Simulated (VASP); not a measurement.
**ScF3 in VASP 6.6.1, single-point calculation**

INCAR

```
ENCUT = 520
EDIFF = 1E-7
SIGMA = 0.02
ISMEAR = -1
LASPH = .TRUE.
LREAL = .FALSE.
METAGGA = RTPSS
IBRION = -1
MAGMOM = 1 1 -1 1
NELM = 64
LCHARG = .FALSE.
NBANDS = 24
PREC = Medium
LWAVE = .FALSE.
ISIF = 2
NSW = 0
ISPIN = 2
```

KPOINTS

```
KPOINTS created by Atomic Simulation Environment
0
Gamma
6 6 6
0 0 0
```

POSCAR

```
Sc F
 1.0000000000000000
     4.1780510242000002    0.0000000000000000    0.0000000000000000
     0.0000000000000000    4.1780510242000002    0.0000000000000000
     0.0000000000000000    0.0000000000000000    4.0102491599999999
 Sc  F
   1   3
Cartesian
  0.0000000000000000  0.0000000000000000  0.0000000000000000
  2.0890255120999996  0.0000000000000000  0.0000000000000000
  0.0000000000000000  2.0890255120999996  0.0000000000000000
  0.0000000000000000  0.0000000000000000  2.0051245799999995
```

The recommended PBE PAW datasets give the neutral cell 32 valence electrons.

Command

```
mpirun -np 1 vasp_std
```

How does this run end, and what does it give?

It converged. Results: pressure -3.4 GPa; magnetic moment of the cell 0.00 μB.

OSZICAR

```
N       E                     dE             d eps       ncg     rms          rms(c)
DAV:   1     0.352703666676E+03    0.35270E+03   -0.15792E+04  6168   0.135E+03
DAV:   2    -0.607330474845E+02   -0.41344E+03   -0.39072E+03  7808   0.430E+02
DAV:   3    -0.982494151393E+02   -0.37516E+02   -0.36902E+02  8584   0.154E+02
DAV:   4    -0.991295980169E+02   -0.88018E+00   -0.87961E+00  6928   0.232E+01
DAV:   5    -0.991566975083E+02   -0.27099E-01   -0.27096E-01  8832   0.429E+00    0.222E+01
DAV:   6    -0.316101129894E+02    0.67547E+02   -0.45268E+01  8472   0.639E+01    0.803E+00
DAV:   7    -0.321821188404E+02   -0.57201E+00   -0.26681E+00  6936   0.145E+01    0.453E+00
DAV:   8    -0.321591994875E+02    0.22919E-01   -0.11792E+00  8672   0.110E+01    0.205E+00
DAV:   9    -0.321484897739E+02    0.10710E-01   -0.93322E-02  6648   0.306E+00    0.823E-01
DAV:  10    -0.321429215413E+02    0.55682E-02   -0.45760E-02  8320   0.195E+00    0.348E-01
DAV:  11    -0.321459092292E+02   -0.29877E-02   -0.40249E-03  6232   0.705E-01    0.155E-01
DAV:  12    -0.321460828095E+02   -0.17358E-03   -0.90327E-04  6520   0.299E-01    0.595E-02
DAV:  13    -0.321461411413E+02   -0.58332E-04   -0.69397E-05  6936   0.849E-02    0.490E-02
DAV:  14    -0.321461254581E+02    0.15683E-04   -0.61825E-05  6896   0.659E-02    0.169E-02
DAV:  15    -0.321461246626E+02    0.79546E-06   -0.27837E-05  7032   0.420E-02    0.583E-03
DAV:  16    -0.321461232550E+02    0.14077E-05   -0.95313E-07  6728   0.957E-03    0.272E-03
DAV:  17    -0.321461221489E+02    0.11061E-05   -0.74716E-07  6456   0.725E-03    0.163E-03
DAV:  18    -0.321461221987E+02   -0.49869E-07   -0.51124E-08  4752   0.226E-03
   1 F= -.32146122E+02 E0= -.32146122E+02  d E =-.100814E-11  mag=     0.0000
```

On sound settings PBE gives a gap of 5.74 eV on its mesh and a pressure of -2.8 GPa for the intended cell.

Timing: the VASP run behind this (4 atoms in its input) took 3.9 min of wall time on one MPI rank of Intel Xeon Platinum 8488C. The host was shared, so the time is rough.
